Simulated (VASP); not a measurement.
# CaF2 (Fluorite): zone-centre modes, functional by functional, part 3 of 3

Aim: the vibrations of CaF2 (Fluorite) at the zone centre, at several levels of theory. The starting structure is a measured crystal structure from the Crystallography Open Database.

VASP 6.6.1.

Results so far: LDA T2g 339.8 cm⁻¹; LDA at the measured cell T2g 301.7 cm⁻¹; PBEsol T2g 319.1 cm⁻¹.

## 5. Modes with PBE

Level of this step: PBE; plane waves and PAW (Ca_sv, F) (VASP).

PBE, the usual starting point, adds the gradient of the density. The cell comes from a relaxation at this level, not shown (41.91 Å³).

INCAR

```
SYSTEM = CaF2
PREC = Accurate
ENCUT = 520
EDIFF = 1E-08
NELM = 100
ISMEAR = 0
SIGMA = 0.03
LREAL = .FALSE.
ALGO = Normal
GGA = PE
NBANDS = 18
LORBIT = 11
LWAVE = .FALSE.
LCHARG = .FALSE.
KPAR = 4
IBRION = 8
LEPSILON = .TRUE.
ISIF = 2
```

POSCAR

```
CaF2
1.0
    0.0000000000      2.7569226187      2.7569226187
    2.7569226187      0.0000000000      2.7569226187
    2.7569226187      2.7569226187      0.0000000000
Ca F
1 2
Direct
    0.0000000000      0.0000000000      0.0000000000
    0.7500000000      0.7500000000      0.7500000000
    0.2500000000      0.2500000000      0.2500000000
```

KPOINTS

```
Automatic mesh
0
Gamma
10 10 10
0 0 0
```

The projector-augmented-wave data sets are Ca_sv and F (PBE family, release 64).

Run with:

```
> mpirun -np 4 vasp_std
```

Log:

```text
[banner, memory and clock lines left out]
running    4 mpi-ranks, on    1 nodes
[...]
LDA part: xc-table for (Slater+PW92), standard interpolation
 POSCAR, INCAR and KPOINTS ok, starting setup
[...]
entering main loop
       N       E                     dE             d eps       ncg     rms          rms(c)
DAV:   1     0.216029850450E+03    0.21603E+03   -0.13668E+04  1692   0.135E+03
DAV:   2    -0.798840230090E+01   -0.22402E+03   -0.21884E+03  2114   0.359E+02
DAV:   3    -0.182601431192E+02   -0.10272E+02   -0.10247E+02  1850   0.833E+01
DAV:   4    -0.186483676932E+02   -0.38822E+00   -0.38790E+00  2806   0.122E+01
[...]
DAV:  15    -0.173405624021E+02   -0.11670E-07   -0.32768E-08  2098   0.186E-03    0.257E-04
DAV:  16    -0.173405623867E+02    0.15442E-07   -0.24414E-09  1438   0.429E-04    0.335E-05
DAV:  17    -0.173405623877E+02   -0.10086E-08   -0.68890E-10   924   0.192E-04
   1 F= -.17340562E+02 E0= -.17340562E+02  d E =-.259131E-19
 Linear response reoptimize wavefunctions to high precision
[...]
RMM:  24    -0.415498806690E+00    0.38214E-08    0.83132E-08  7473   0.163E-04    0.120E-05
 first order change of Fermi-energy   0.22066E-04
 force on displaced ion       1 direction 1 :  -3.946   0.000   0.000
 Born effective charge ion    1 direction 1 :   2.360   0.000   0.000
 Linear response progress:
  Degree of freedom:   2/  2
       N       E                     dE             d eps       ncg     rms          rms(c)
RMM:   1    -0.542785211428E+00   -0.54279E+00    0.56375E-01 11893   0.449E+00
RMM:   2    -0.533043253206E+00    0.97420E-02   -0.16686E-02 10223   0.955E-01    0.884E-02
RMM:   3    -0.534545037720E+00   -0.15018E-02   -0.13942E-03 12378   0.204E-01    0.468E-02
RMM:   4    -0.536481773643E+00   -0.19367E-02   -0.61301E-04 11937   0.135E-01    0.118E-02
[...]
RMM:  21    -0.536612546431E+00    0.12165E-07   -0.12680E-08 13714   0.685E-06    0.332E-06
RMM:  22    -0.536612557758E+00   -0.11327E-07   -0.74349E-09 12445   0.672E-06    0.101E-06
RMM:  23    -0.536612557681E+00    0.76642E-10   -0.45993E-09 11897   0.516E-06    0.323E-07
 first order change of Fermi-energy   0.54435E-04
 force on displaced ion       2 direction 1 :  -4.286   0.000   0.000
 Born effective charge ion    2 direction 1 :  -1.181   0.000   0.000
 Born effective charges drift removed
 Linear response finished
```

It took 7.1 min on 4 MPI ranks of AMD EPYC 7R43, shared host; peak memory 2.1 GiB.

Parts of OUTCAR (step 5):

```text
  Total        0.0224960      0.0224960      0.0224960      0.0000000      0.0000000     -0.0000000
  in kB        0.8600282      0.8600282      0.8600282      0.0000000      0.0000000     -0.0000000
  external PRESSURE =       0.8600282 kB  Pullay stress =       0.0000000 kB

 POSITION                                       TOTAL-FORCE (eV/Angst)
 -----------------------------------------------------------------------------------
      0.00000      0.00000      0.00000        -0.000000      0.000000      0.000000
      4.13538      4.13538      4.13538        -0.000000     -0.000000     -0.000000
      1.37846      1.37846      1.37846         0.000000      0.000000      0.000000
 -----------------------------------------------------------------------------------
    total drift:                                0.000000     -0.000000      0.000000

 MACROSCOPIC STATIC DIELECTRIC TENSOR (including local field effects in DFT)
 ------------------------------------------------------
           2.253728    -0.000000    -0.000000
           0.000000     2.253728    -0.000000
           0.000000     0.000000     2.253728
 ------------------------------------------------------

 MACROSCOPIC STATIC DIELECTRIC TENSOR IONIC CONTRIBUTION
 ------------------------------------------------------
           6.102927     0.000000    -0.000000
           0.000000     6.102927    -0.000000
          -0.000000    -0.000000     6.102927
 ------------------------------------------------------

[... 1 part as in an earlier step ...]

[... 1 further part left out ...]
```

With PBE the modes are T2g 307.5, T1u 234.4 cm⁻¹; the largest shift is -47.8 cm⁻¹, in T1u, from LDA.

## 6. Modes with PBEsol + D3(BJ)

D3 with Becke-Johnson damping keeps a finite attraction at short range. The cell comes from a relaxation at this level, not shown (39.14 Å³).

Changes to INCAR since step 5:

```diff
@@ -9,3 +9,4 @@
 ALGO = Normal
-GGA = PE
+GGA = PS
+IVDW = 12
 NBANDS = 18
@@ -15,4 +16,6 @@
 KPAR = 4
-IBRION = 8
-LEPSILON = .TRUE.
+IBRION = 6
+NFREE = 2
+POTIM = 0.015
+NSW = 1
 ISIF = 2
```

POSCAR

```
CaF2
1.0
    0.0000000000      2.6947195304      2.6947195304
    2.6947195304      0.0000000000      2.6947195304
    2.6947195304      2.6947195304      0.0000000000
Ca F
1 2
Direct
    0.0000000000      0.0000000000      0.0000000000
    0.7500000000      0.7500000000      0.7500000000
    0.2500000000      0.2500000000      0.2500000000
```

KPOINTS is that of step 5.

Run with:

```
> mpirun -np 4 vasp_std
```

Log:

```text
[banner, memory and clock lines left out]
running    4 mpi-ranks, on    1 nodes
[...]
[... a notice as in an earlier step ...]

 LDA part: xc-table for (Slater+PW92), standard interpolation
 POSCAR, INCAR and KPOINTS ok, starting setup
[...]
entering main loop
       N       E                     dE             d eps       ncg     rms          rms(c)
DAV:   1     0.214760297704E+03    0.21476E+03   -0.13639E+04  1692   0.136E+03
DAV:   2    -0.792619764385E+01   -0.22269E+03   -0.21571E+03  2046   0.363E+02
DAV:   3    -0.185844264231E+02   -0.10658E+02   -0.10622E+02  1836   0.849E+01
DAV:   4    -0.189734769651E+02   -0.38905E+00   -0.38869E+00  2806   0.125E+01
[...]
DAV:  13    -0.178935868947E+02    0.25482E-06   -0.31835E-06  2246   0.140E-02    0.318E-03
DAV:  14    -0.178935866106E+02    0.28404E-06   -0.75943E-07  1894   0.752E-03    0.359E-04
DAV:  15    -0.178935866139E+02   -0.32205E-08   -0.25316E-08  1996   0.155E-03
   1 F= -.18338519E+02 E0= -.18338519E+02  d E =-.202549E-32
[... from here on, the cycles between the ionic steps are left out ...]
   2 F= -.18337936E+02 E0= -.18337936E+02  d E =-.192561E-32
   3 F= -.18337936E+02 E0= -.18337936E+02  d E =-.192975E-32
   4 F= -.18337950E+02 E0= -.18337950E+02  d E =-.220765E-32
   5 F= -.18337951E+02 E0= -.18337951E+02  d E =-.216369E-32
 Finite differences progress:
  Degree of freedom:   2/  2
  Displacement:        2/  2
  Total:               4/  4
```

Run time: 71 s. Hardware: 4 MPI ranks; peak memory 1.1 GiB.

Parts of OUTCAR (step 6):

```text
 Edisp (eV)   -0.44493

 Edisp (eV)   -0.44493

  Total       0.00492     0.00358     0.00358     0.00000    -0.04794     0.00000
  in kB       0.20127     0.14670     0.14670     0.00000    -1.96263     0.00000
  external pressure =        0.16 kB  Pullay stress =        0.00 kB

 POSITION                                       TOTAL-FORCE (eV/Angst)
 -----------------------------------------------------------------------------------
      0.00000      0.00000      0.00000        -0.038507      0.000000      0.000000
      4.02708      4.04208      4.04208         0.076295      0.000000      0.000000
      1.34736      1.34736      1.34736        -0.037788     -0.000000     -0.000000
 -----------------------------------------------------------------------------------
    total drift:                               -0.000880      0.000002      0.000002

  FREE ENERGIE OF THE ION-ELECTRON SYSTEM (eV)
  ---------------------------------------------------
  free  energy   TOTEN  =       -18.3379507296 eV

  energy  without entropy=      -18.3379507296  energy(sigma->0) =      -18.33795073

[... 1 part as in an earlier step ...]

[... 2 further parts left out ...]
[key lines of the parts left out:]
E-fermi :  -0.6215
```

The last energy, forces and stress in OUTCAR belong to the last displaced cell, not to that of POSCAR.

With PBEsol + D3(BJ) the modes are T2g 329.8, T1u 268.0 cm⁻¹; the largest shift is -14.2 cm⁻¹, in T1u, from LDA.

## 7. Modes with r2SCAN

r2SCAN adds the kinetic-energy density, costs more than a GGA and is run with LASPH. The cell comes from a relaxation at this level, not shown (40.50 Å³).

Changes to INCAR since step 6:

```diff
@@ -9,4 +9,4 @@
 ALGO = Normal
-GGA = PS
-IVDW = 12
+METAGGA = R2SCAN
+LASPH = .TRUE.
 NBANDS = 18
```

POSCAR

```
CaF2
1.0
    0.0000000000      2.7256552294      2.7256552294
    2.7256552294      0.0000000000      2.7256552294
    2.7256552294      2.7256552294      0.0000000000
Ca F
1 2
Direct
    0.0000000000      0.0000000000      0.0000000000
    0.7500000000      0.7500000000      0.7500000000
    0.2500000000      0.2500000000      0.2500000000
```

KPOINTS is that of step 6.

Run with:

```
> mpirun -np 4 vasp_std
```

Log:

```text
[banner, memory and clock lines left out]
running    4 mpi-ranks, on    1 nodes
[...]
[... a notice as in an earlier step ...]

 LDA part: xc-table for (None), standard interpolation
 POSCAR, INCAR and KPOINTS ok, starting setup
[...]
entering main loop
       N       E                     dE             d eps       ncg     rms          rms(c)
DAV:   1     0.210850437918E+03    0.21085E+03   -0.13982E+04  1692   0.139E+03
DAV:   2    -0.228408453294E+02   -0.23369E+03   -0.22775E+03  2096   0.373E+02
DAV:   3    -0.333553997067E+02   -0.10515E+02   -0.10482E+02  1924   0.854E+01
DAV:   4    -0.337627496104E+02   -0.40735E+00   -0.40686E+00  2886   0.127E+01
[...]
DAV:  17    -0.259493975338E+02    0.34667E-07   -0.25926E-08  1636   0.113E-03    0.404E-05
DAV:  18    -0.259493975439E+02   -0.10190E-07   -0.35760E-10   870   0.182E-04    0.111E-05
DAV:  19    -0.259493975465E+02   -0.25743E-08   -0.83511E-11   870   0.651E-05
   1 F= -.25949398E+02 E0= -.25949398E+02  d E =-.245102E-13
[... from here on, the cycles between the ionic steps are left out ...]
   2 F= -.25948772E+02 E0= -.25948772E+02  d E =-.231886E-13
   3 F= -.25948772E+02 E0= -.25948772E+02  d E =-.231937E-13
   4 F= -.25948812E+02 E0= -.25948812E+02  d E =-.254102E-13
   5 F= -.25948810E+02 E0= -.25948810E+02  d E =-.254076E-13
 Finite differences progress:
  Degree of freedom:   2/  2
  Displacement:        2/  2
  Total:               4/  4
```

It took 6.6 min on 4 MPI ranks; peak memory 1.1 GiB; 26 min of CPU time.

OUTCAR, selected parts (step 7):

```text
  Total        0.0009745     -0.0002129     -0.0002129      0.0000000     -0.0462284      0.0000000
  in kB        0.0385523     -0.0084223     -0.0084223      0.0000000     -1.8288456      0.0000000
  external PRESSURE =       0.0072359 kB  Pullay stress =       0.0000000 kB

 POSITION                                       TOTAL-FORCE (eV/Angst)
 -----------------------------------------------------------------------------------
      0.00000      0.00000      0.00000        -0.039283     -0.000000     -0.000000
      4.07348      4.08848      4.08848         0.077449     -0.000000     -0.000000
      1.36283      1.36283      1.36283        -0.038166      0.000000      0.000000
 -----------------------------------------------------------------------------------
    total drift:                                0.003261      0.000000      0.000000

  FREE ENERGIE OF THE ION-ELECTRON SYSTEM (eV)
  ---------------------------------------------------
  free  energy   TOTEN  =       -25.9488103995 eV

  energy  without entropy=      -25.9488103995  energy(sigma->0) =      -25.94881040

[... 1 part as in an earlier step ...]

[... 2 further parts left out ...]
[key lines of the parts left out:]
E-fermi :  -1.3697
```

With r2SCAN the modes are T2g 331.8, T1u 272.2 cm⁻¹; the largest shift is -10.0 cm⁻¹, in T1u, from LDA.

## 8. Modes with r2SCAN + rVV10

rVV10 adds a nonlocal correlation energy for dispersion. The cell comes from a relaxation at this level, not shown (40.05 Å³).

Changes to INCAR since step 7:

```diff
@@ -10,2 +10,6 @@
 METAGGA = R2SCAN
+LUSE_VDW = .TRUE.
+IVDW_NL = 2
+BPARAM = 11.95
+CPARAM = 0.0093
 LASPH = .TRUE.
```

POSCAR

```
CaF2
1.0
    0.0000000000      2.7154417255      2.7154417255
    2.7154417255      0.0000000000      2.7154417255
    2.7154417255      2.7154417255      0.0000000000
Ca F
1 2
Direct
    0.0000000000      0.0000000000      0.0000000000
    0.7500000000      0.7500000000      0.7500000000
    0.2500000000      0.2500000000      0.2500000000
```

KPOINTS is that of step 7.

Run with:

```
> mpirun -np 4 vasp_std
```

Log:

```text
[banner, memory and clock lines left out]
running    4 mpi-ranks, on    1 nodes
[...]
|                                                                             |
|               ----> ADVICE to this user running VASP <----                  |
|                                                                             |
|     You have switched on vdW-DFT.                                           |
|     This routine was written and supplied by Jiri Klimes. We recommend      |
|     that you carefully read and cite the following publications:            |
|       J. Klimes, D.R. Bowler, A. Michelides                                 |
|          J. Phys.: Cond Matt. 22 022201 (2010)                              |
|       J. Klimes, D.R. Bowler, A. Michelides                                 |
|          Phys. Rev. B. 83, 195131 (2011)                                    |
|     and references therein.                                                 |
|                                                                             |

[...]
DAV:  18    -0.251924977174E+02   -0.14957E-07   -0.64354E-10   868   0.231E-04    0.829E-06
Total rVV10 correction in eV:      0.7536097    24.0018664
Total rVV10 correction in eV:      0.7536097    24.0018664
Total rVV10 correction in eV:      0.7536097    24.0018664
Total rVV10 correction in eV:      0.7536097    24.0018664
DAV:  19    -0.251924977175E+02   -0.82764E-10   -0.10732E-10   870   0.769E-05
Total rVV10 correction in eV:      0.7536098    24.0018664
Total rVV10 correction in eV:      0.7536098    24.0018664
Total rVV10 correction in eV:      0.7536098    24.0018664
Total rVV10 correction in eV:      0.7536098    24.0018664
Total rVV10 correction in eV:      0.7536097    24.0018664
Total rVV10 correction in eV:      0.7536097    24.0018664
Total rVV10 correction in eV:      0.7536097    24.0018664
Total rVV10 correction in eV:      0.7536097    24.0018664
   1 F= -.25192498E+02 E0= -.25192498E+02  d E =-.126158E-14
[... from here on, the cycles between the ionic steps are left out ...]
   2 F= -.25191834E+02 E0= -.25191834E+02  d E =-.118893E-14
   3 F= -.25191834E+02 E0= -.25191834E+02  d E =-.118921E-14
   4 F= -.25191888E+02 E0= -.25191888E+02  d E =-.131030E-14
   5 F= -.25191887E+02 E0= -.25191887E+02  d E =-.131012E-14
 Finite differences progress:
  Degree of freedom:   2/  2
  Displacement:        2/  2
  Total:               4/  4
```

Elapsed: 9.6 min, on 4 MPI ranks; peak memory 1.3 GiB.

From OUTCAR (step 8):

```text
  Total       -0.0064840     -0.0076268     -0.0076268      0.0000000     -0.0512013      0.0000000
  in kB       -0.2594193     -0.3051401     -0.3051401      0.0000000     -2.0485210      0.0000000
  external PRESSURE =      -0.2898998 kB  Pullay stress =       0.0000000 kB

 POSITION                                       TOTAL-FORCE (eV/Angst)
 -----------------------------------------------------------------------------------
      0.00000      0.00000      0.00000        -0.041740     -0.000000     -0.000000
      4.05816      4.07316      4.07316         0.080812      0.000000      0.000000
      1.35772      1.35772      1.35772        -0.039072     -0.000000     -0.000000
 -----------------------------------------------------------------------------------
    total drift:                                0.003005      0.000000      0.000000

  FREE ENERGIE OF THE ION-ELECTRON SYSTEM (eV)
  ---------------------------------------------------
  free  energy   TOTEN  =       -25.1918870538 eV

  energy  without entropy=      -25.1918870538  energy(sigma->0) =      -25.19188705

[... 1 part as in an earlier step ...]

[... 2 further parts left out ...]
[key lines of the parts left out:]
E-fermi :  -1.3101
```

With r2SCAN + rVV10 the modes are T2g 337.9, T1u 280.7 cm⁻¹; the largest shift is -1.9 cm⁻¹, in T2g, from LDA.

## 9. All runs side by side

| run | T2g | T1u | method | core minutes |
| --- | --- | --- | --- | --- |
| LDA | 339.8 | 282.2 | perturbation theory | 17.9 |
| LDA at the measured cell | 301.7 | 232.5 | perturbation theory | 24.7 |
| PBEsol | 319.1 | 253.5 | perturbation theory | 29.3 |
| PBE | 307.5 | 234.4 | perturbation theory | 28.3 |
| PBEsol + D3(BJ) | 329.8 | 268.0 | finite displacements | 4.73 |
| r2SCAN | 331.8 | 272.2 | finite displacements | 26.5 |
| r2SCAN + rVV10 | 337.9 | 280.7 | finite displacements | 38.2 |

Modes are in cm⁻¹, degenerate ones as one, matched between runs by symmetry and order. A number in brackets counts the listed modes of one symmetry from the lowest. The symmetry labels come from an automatic analysis and can be wrong where levels nearly coincide. Core minutes are wall time times ranks of the run shown, on a shared host.

## 10. Results

```yaml
t2g_lda: 339.8 cm⁻¹
t1u_lda: 282.2 cm⁻¹
t2g_lda_at_the_measured_cell: 301.7 cm⁻¹
t1u_lda_at_the_measured_cell: 232.5 cm⁻¹
t2g_pbesol: 319.1 cm⁻¹
t1u_pbesol: 253.5 cm⁻¹
t2g_pbe: 307.5 cm⁻¹
t1u_pbe: 234.4 cm⁻¹
t2g_pbesol_d3_bj: 329.8 cm⁻¹
t1u_pbesol_d3_bj: 268.0 cm⁻¹
t2g_r2scan: 331.8 cm⁻¹
t1u_r2scan: 272.2 cm⁻¹
t2g_r2scan_rvv10: 337.9 cm⁻¹
t1u_r2scan_rvv10: 280.7 cm⁻¹
```

In words: On the cells relaxed at each level, the T2g mode of CaF2 (Fluorite), the highest of the listed ones in the run with LDA, lies between 307 cm⁻¹ (PBE) and 340 cm⁻¹ (LDA). On the cells relaxed at each level, the T1u mode of CaF2 (Fluorite), the lowest of the listed ones in the run with LDA, lies between 234 cm⁻¹ (PBE) and 282 cm⁻¹ (LDA). Taking the measured cell, +7.2 % in volume, instead of the one relaxed with LDA moves T1u by -49.7 cm⁻¹. Some levels use perturbation theory and the others finite displacements, so their times can't be compared. LASPH is on in some of these runs and off in others, which adds a little to the differences. The dielectric constants and Born charges in the logs aren't compared here; at a small gap they can be far off, and in a run without a gap they mean nothing. The translations, which should lie at zero, come out at up to 2.2 cm⁻¹ with r2SCAN and 2.3 cm⁻¹ with r2SCAN + rVV10; the modes of such a run are uncertain by as much or more. The frequencies are harmonic, and the splitting of polar modes by their long-range field is left out. Further runs on this material are not shown.

[Lines on the potential files, build, host, timing and source positions are cut from VASP's logs without a mark.]

[Logs are printed without paths, hosts, clocks, repeated set-up lines and the standing remarks that a program may print on its own settings, such as how far it seeks lower states.]

[Hosts, paths, dates, database ids (printed as entryN), source tags and the programs' standing remarks are cut or masked in the printed files.]
